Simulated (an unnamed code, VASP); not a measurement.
# CaSe: VASP beside the unnamed code, part 2 of 2

Aim: how closely do two programs agree when they are given the same cell, functional and k mesh? The cell is taken from a series of VASP runs on this material, whose earlier steps may have relaxed, scaled or displaced it; both programs get it as it stands.

VASP 6.6.1 and the unnamed code.

So far. Step 4 (Comparison): The walks stopped with 0.00 GPa left in the unnamed code and 0.01 GPa in VASP; each walk ends within a tolerance, so the volume difference is uncertain by about these residues over the bulk modulus, most in soft cells.

## 6. VASP: relaxation of cell and atoms, PBE

Level of this step: PBE; plane waves and PAW (Se, Ca_sv) (VASP).

The same cell, functional, mesh and smearing now go to VASP, with its own data sets and cutoff.

Input file INCAR:

```
SYSTEM = CaSe
PREC = Accurate
ENCUT = 450
EDIFF = 1E-06
NELM = 100
ISMEAR = 0
SIGMA = 0.03
LREAL = .FALSE.
ALGO = Normal
GGA = PE
NBANDS = 14
LORBIT = 11
LWAVE = .FALSE.
LCHARG = .FALSE.
KPAR = 4
IBRION = 2
NSW = 50
ISIF = 3
EDIFFG = -0.006
```

Input file POSCAR:

```
CaSe
1.0
    0.0000000000      2.9852692303      2.9852692303
    2.9852692303      0.0000000000      2.9852692303
    2.9852692303      2.9852692303      0.0000000000
Se Ca
1 1
Direct
    0.5000000000      0.5000000000      0.5000000000
    0.0000000000      0.0000000000      0.0000000000
```

Input file KPOINTS:

```
Automatic mesh
0
Gamma
6 6 6
0 0 0
```

The projector-augmented-wave data sets are Se and Ca_sv (PBE family, release 64).

The run is started by

```sh
mpirun -np 4 vasp_std
```

Numbers of over 12 decimals in the logs are rounded to 6 here.

Output:

```text
[banner, memory and clock lines left out]
running    4 mpi-ranks, on    1 nodes
[...]
LDA part: xc-table for (Slater+PW92), standard interpolation
 POSCAR, INCAR and KPOINTS ok, starting setup
[...]
entering main loop
       N       E                     dE             d eps       ncg     rms          rms(c)
DAV:   1     0.103627071373E+03    0.10363E+03   -0.69750E+03   448   0.942E+02
DAV:   2    -0.476897347644E+01   -0.10840E+03   -0.10368E+03   550   0.245E+02
DAV:   3    -0.938226942730E+01   -0.46133E+01   -0.45728E+01   616   0.480E+01
DAV:   4    -0.962684048931E+01   -0.24457E+00   -0.24394E+00   636   0.904E+00
[...]
DAV:  11    -0.948448819725E+01   -0.15229E-04   -0.66439E-05   514   0.745E-02    0.809E-03
DAV:  12    -0.948448718563E+01    0.10116E-05   -0.33261E-06   514   0.144E-02    0.415E-03
DAV:  13    -0.948448669098E+01    0.49465E-06   -0.10382E-06   314   0.704E-03
   1 F= -.94844867E+01 E0= -.94844867E+01  d E =-.948449E+01
[...]
N       E                     dE             d eps       ncg     rms          rms(c)
DAV:   1    -0.948549563826E+01   -0.10085E-02   -0.25797E-02   544   0.150E+00    0.181E-01
DAV:   2    -0.948475856763E+01    0.73707E-03   -0.18204E-03   564   0.380E-01    0.924E-02
DAV:   3    -0.948453147774E+01    0.22709E-03   -0.11661E-03   776   0.263E-01    0.339E-02
DAV:   4    -0.948453669157E+01   -0.52138E-05   -0.25156E-05   526   0.546E-02    0.182E-02
DAV:   5    -0.948455269200E+01   -0.16000E-04   -0.13025E-05   750   0.230E-02    0.137E-03
DAV:   6    -0.948455194738E+01    0.74462E-06   -0.39934E-07   278   0.698E-03
   2 F= -.94845519E+01 E0= -.94845519E+01  d E =-.652564E-04
 trial-energy change:   -0.000065  1 .order   -0.000064   -0.000152    0.000024
 step:   0.8650(harm=  0.8650)  dis= 0.00000  next Energy=    -9.484553 (dE=-0.659E-04)
 reached required accuracy - stopping structural energy minimisation
```

OUTCAR, selected parts (step 6):

```text
  Total        0.0071618      0.0071618      0.0071618      0.0000000      0.0000000     -0.0000000
  in kB        0.2163691      0.2163691      0.2163691      0.0000000      0.0000000     -0.0000000
  external PRESSURE =       0.2163691 kB  Pullay stress =       0.0000000 kB

 POSITION                                       TOTAL-FORCE (eV/Angst)
 -----------------------------------------------------------------------------------
      2.98197      2.98197      2.98197        -0.000000     -0.000000     -0.000000
      2.98197      2.98197      0.00000         0.000000      0.000000      0.000000
 -----------------------------------------------------------------------------------
    total drift:                               -0.000000      0.000000      0.000000

  FREE ENERGIE OF THE ION-ELECTRON SYSTEM (eV)
  ---------------------------------------------------
  free  energy   TOTEN  =        -9.4845519474 eV

  energy  without entropy=       -9.4845519474  energy(sigma->0) =       -9.48455195

[... 2 parts as in an earlier step ...]

[... 2 further parts left out ...]
[key lines of the parts left out:]
E-fermi :   2.4657
```

## 7. Differences

What differs besides the data sets and the points named for the pairs above, as far as they apply: VASP leaves aspherical gradient terms in its spheres out (LASPH is not set), the unnamed code keeps them. Total energies have different zeros and are not compared.

Both answers:

```csv
quantity,unnamed code,VASP,difference
volume (Å³),52.89,53.03,-0.27 %
"edge a after relaxation, in the typed setting (Å)",4.213,4.217,-0.09 %
```

The walks stopped with 0.00 GPa left in the unnamed code and 0.02 GPa in VASP; each walk ends within a tolerance, so the volume difference is uncertain by about these residues over the bulk modulus, most in soft cells.

## 8. VASP: relaxation of cell and atoms, PBEsol with D3(BJ)

The relaxed volume is the usual yardstick between codes: its relative difference is about their pressure difference at one cell divided by the bulk modulus. The cell compared in this pair holds 48.58 Å³, against 53.21 Å³ for the pair before.

INCAR: that of step 6 with these lines changed.

```diff
@@ -9,3 +9,4 @@
 ALGO = Normal
-GGA = PE
+GGA = PS
+IVDW = 12
 NBANDS = 14
```

Input file POSCAR:

```
CaSe
1.0
    0.0000000000      2.8960639071      2.8960639071
    2.8960639071      0.0000000000      2.8960639071
    2.8960639071      2.8960639071      0.0000000000
Se Ca
1 1
Direct
    0.5000000000      0.5000000000      0.5000000000
    0.0000000000      0.0000000000      0.0000000000
```

KPOINTS is that of step 6.

The run is started by

```sh
mpirun -np 4 vasp_std
```

Output:

```text
[banner, memory and clock lines left out]
running    4 mpi-ranks, on    1 nodes
[...]
|                                                                             |
|               ----> ADVICE to this user running VASP <----                  |
|                                                                             |
|     You enforced a specific xc type in the INCAR file but a different       |
|     [... a line on the potential file left out ...]
|     I HOPE YOU KNOW WHAT YOU ARE DOING!                                     |
|                                                                             |

 LDA part: xc-table for (Slater+PW92), standard interpolation
 POSCAR, INCAR and KPOINTS ok, starting setup
[...]
entering main loop
       N       E                     dE             d eps       ncg     rms          rms(c)
DAV:   1     0.981063636810E+02    0.98106E+02   -0.69537E+03   448   0.952E+02
DAV:   2    -0.603259533273E+01   -0.10414E+03   -0.99355E+02   562   0.247E+02
DAV:   3    -0.100161798914E+02   -0.39836E+01   -0.39571E+01   588   0.458E+01
DAV:   4    -0.102005425710E+02   -0.18436E+00   -0.18428E+00   652   0.871E+00
[...]
DAV:  10    -0.100553777982E+02   -0.21809E-04   -0.64780E-05   510   0.524E-02    0.161E-02
DAV:  11    -0.100553802142E+02   -0.24161E-05   -0.28003E-05   526   0.543E-02    0.521E-03
DAV:  12    -0.100553799378E+02    0.27640E-06   -0.12019E-06   404   0.993E-03
   1 F= -.10778582E+02 E0= -.10778582E+02  d E =-.107786E+02
[...]
reached required accuracy - stopping structural energy minimisation
```

From OUTCAR (step 8):

```text
 Edisp (eV)   -0.72320

  Total       0.00437     0.00437     0.00437     0.00000     0.00000     0.00000
  in kB       0.14427     0.14427     0.14427     0.00000     0.00000     0.00000
  external pressure =        0.14 kB  Pullay stress =        0.00 kB

 POSITION                                       TOTAL-FORCE (eV/Angst)
 -----------------------------------------------------------------------------------
      2.89606      2.89606      2.89606         0.000000      0.000000      0.000000
      0.00000      0.00000      0.00000        -0.000000     -0.000000     -0.000000
 -----------------------------------------------------------------------------------
    total drift:                                0.000000      0.000000      0.000000

  FREE ENERGIE OF THE ION-ELECTRON SYSTEM (eV)
  ---------------------------------------------------
  free  energy   TOTEN  =       -10.7785820831 eV

  energy  without entropy=      -10.7785820831  energy(sigma->0) =      -10.77858208

[... 2 parts as in an earlier step ...]

[... 2 further parts left out ...]
[key lines of the parts left out:]
E-fermi :   2.9880
```

## 9. The unnamed code: relaxation of cell and atoms, PBEsol with D3(BJ)

The same cell, functional, mesh and smearing now go to the unnamed code, which takes its cutoff from its data sets.

The cell is taken from a series of VASP runs on this material, whose earlier steps may have relaxed, scaled or displaced it; both programs get it as it stands.

Input file input.yaml:

```yaml
crystal:
  lattice:
    - [0.0, 2.8960639071, 2.8960639071]
    - [2.8960639071, 0.0, 2.8960639071]
    - [2.8960639071, 2.8960639071, 0.0]
  atoms:
    - { symbol: Se, position: [0.5, 0.5, 0.5] }
    - { symbol: Ca, position: [0.0, 0.0, 0.0] }
hamiltonian:
  xc: pbesol
  pseudopotentials: { kind: paw }
  dispersion: d3bj
kpoints:
  mp_grid: { grid: [6, 6, 6] }
scf:
  occupations: { method: gaussian, width: 0.03 }
relax:
  f_tol: 0.01
  max_steps: 60
  cell: { stress_tol: 0.05 }
output:
  forces: true
  stress: true
```

The run is started by

```sh
dft run input.yaml --threads 4 --pin off --max-ram 9216MiB --backend cpu --events-out ev --progress --plain --runs-dir out
```

Output:

```text
[...]
Crystal: 2 atoms, lattice volume = 48.580 Å³
Basis set: ecut = 420 eV, 941 PW (Γ), exchange–correlation on 60×60×60 points (8 copies of the dense FFT grid, shifted against one another)
Bands: 17, of which v1, the nominal top of the filled ones, is band 13 counted from 1 (12 counted from 0)
Symmetry: 48 space group operations
[...]
k-points: 16 of 216
[...]
-0.000572      -0.000000      -0.000000
       -0.000000      -0.000572      -0.000000
       -0.000000      -0.000000      -0.000572
  P = ⅓ Tr σ = -0.0006 GPa (-0.006 kbar)
--- Relaxed structure (3 steps of the walk, 3 accepted, 1 SCFs on fresh bases) ---
[...]
cell:  # Å, volume = 48.3928 Å³
    - [0, 2.892346, 2.892346]
    - [2.892346, 0, 2.892346]
    - [2.892346, 2.892346, 0]
  atoms:
    - { symbol: Se, position: [0.5, 0.5, 0.5] }
    - { symbol: Ca, position: [0, 0, 0] }
[key lines of the parts left out:]
SCF converged after 4 iterations
Free energy (F): -7222.749297 eV
Fermi energy:    8.651332 eV
```

Wall time 1.3 s (4 threads of Arm Neoverse V2, shared host); peak memory 0.32 GiB; 3.5 s of CPU time.

## 10. Differences

What differs besides the data sets and the points named for the pairs above, as far as they apply: the unnamed code makes its cores anew for this functional, VASP keeps those of its PBE data sets. Total energies have different zeros and are not compared.

Both answers:

```csv
quantity,unnamed code,VASP,difference
volume (Å³),48.39,48.58,-0.38 %
"edge a after relaxation, in the typed setting (Å)",4.090,4.096,-0.13 %
```

The walks stopped with 0.00 GPa left in the unnamed code and 0.01 GPa in VASP; each walk ends within a tolerance, so the volume difference is uncertain by about these residues over the bulk modulus, most in soft cells.

## 11. Results

| Quantity | Value |
| --- | --- |
| difference in volume (relaxation of cell and atoms, LDA) | -0.46 % |
| difference in volume (relaxation of cell and atoms, PBE) | -0.27 % |
| difference in volume (relaxation of cell and atoms, PBEsol with D3(BJ)) | -0.38 % |

The difference in volume is -0.46 % (relaxation of cell and atoms, LDA), within the 1.2 % picked in this series as the mark of a large difference, as far as the stopping tolerances let one tell. 1 further run of this series is not shown here. Such differences can come from data sets, numerical settings and the points named under the comparisons, not from the functional's error against experiment.

[Lines on the potential files, build, host, timing and source positions are cut from VASP's logs without a mark.]

[Logs are printed without paths, hosts, clocks, repeated set-up lines and the standing remarks that a program may print on its own settings, such as how far it seeks lower states.]

[Hosts, paths, dates, database ids (printed as entryN), source tags and the programs' standing remarks are cut or masked in the printed files.]
